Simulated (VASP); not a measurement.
# InSb (zinc blende): computed properties

Level of theory: PBEsol GGA, VASP's PBE PAW potentials (set 64) (plane waves; VASP).

```json
{
 "space_group": "F-43m (216)",
 "cell": "a = b = c = 6.5184 Å, α = β = γ = 90.00°",
 "volume_per_atom": "34.62 Å³/atom",
 "band gap (over mesh and band path)": "none (metal, semimetal or under 0.01 eV)",
 "hill_bulk_modulus": "43.1 GPa",
 "hill_shear_modulus": "20.4 GPa",
 "Poisson's ratio": "0.295",
 "band_gap_with_spin_orbit_coupling": "none (metallic)",
 "density": "5.67 g/cm³",
 "optical Γ-point spectrum": "173 (×3) cm⁻¹",
 "C11": "61.2 GPa",
 "C12": "34.0 GPa",
 "C44": "26.8 GPa"
}
```

```yaml
crystal:
  lattice:
    - [0.00000, 3.25920, 3.25920]
    - [3.25920, 0.00000, 3.25920]
    - [3.25920, 3.25920, 0.00000]
  atoms:
    - { symbol: In, position: [0.00000, 0.00000, 0.00000] }
    - { symbol: Sb, position: [0.25000, 0.25000, 0.25000] }
```

Measured: a 6.468 Å at 0 K (computed value off by +0.8 %), as given by Daniel Mejia-Rodriguez et al., Physical Review B (2018), arXiv:1807.09216 [static lattice: zero-point anharmonic expansion removed]; bulk modulus 47.0 GPa (computed value off by -8.3 %), as given by M. Råsander et al., The Journal of Chemical Physics (2015), arXiv:1505.02379; shear modulus 22.1 GPa (computed value off by -7.5 %), as given by Cormac Toher et al., Physical Review Materials (2017), arXiv:1611.05714. The calculation is for a static lattice, while the measured bulk modulus, shear modulus hold thermal and zero-point effects, which are part of the difference. Real InSb is a narrow-gap semiconductor: the missing gap is an error of PBEsol, which underestimates gaps. The optical modes at Γ leave out the LO–TO splitting that the real, polar crystal has. Unless said otherwise, spin-orbit coupling is left out, though it shifts the bands of the heavy elements here.

The compound is InSb in the zinc blende structure. It was relaxed first. Symmetry was kept, so distortions that lower it aren't found.
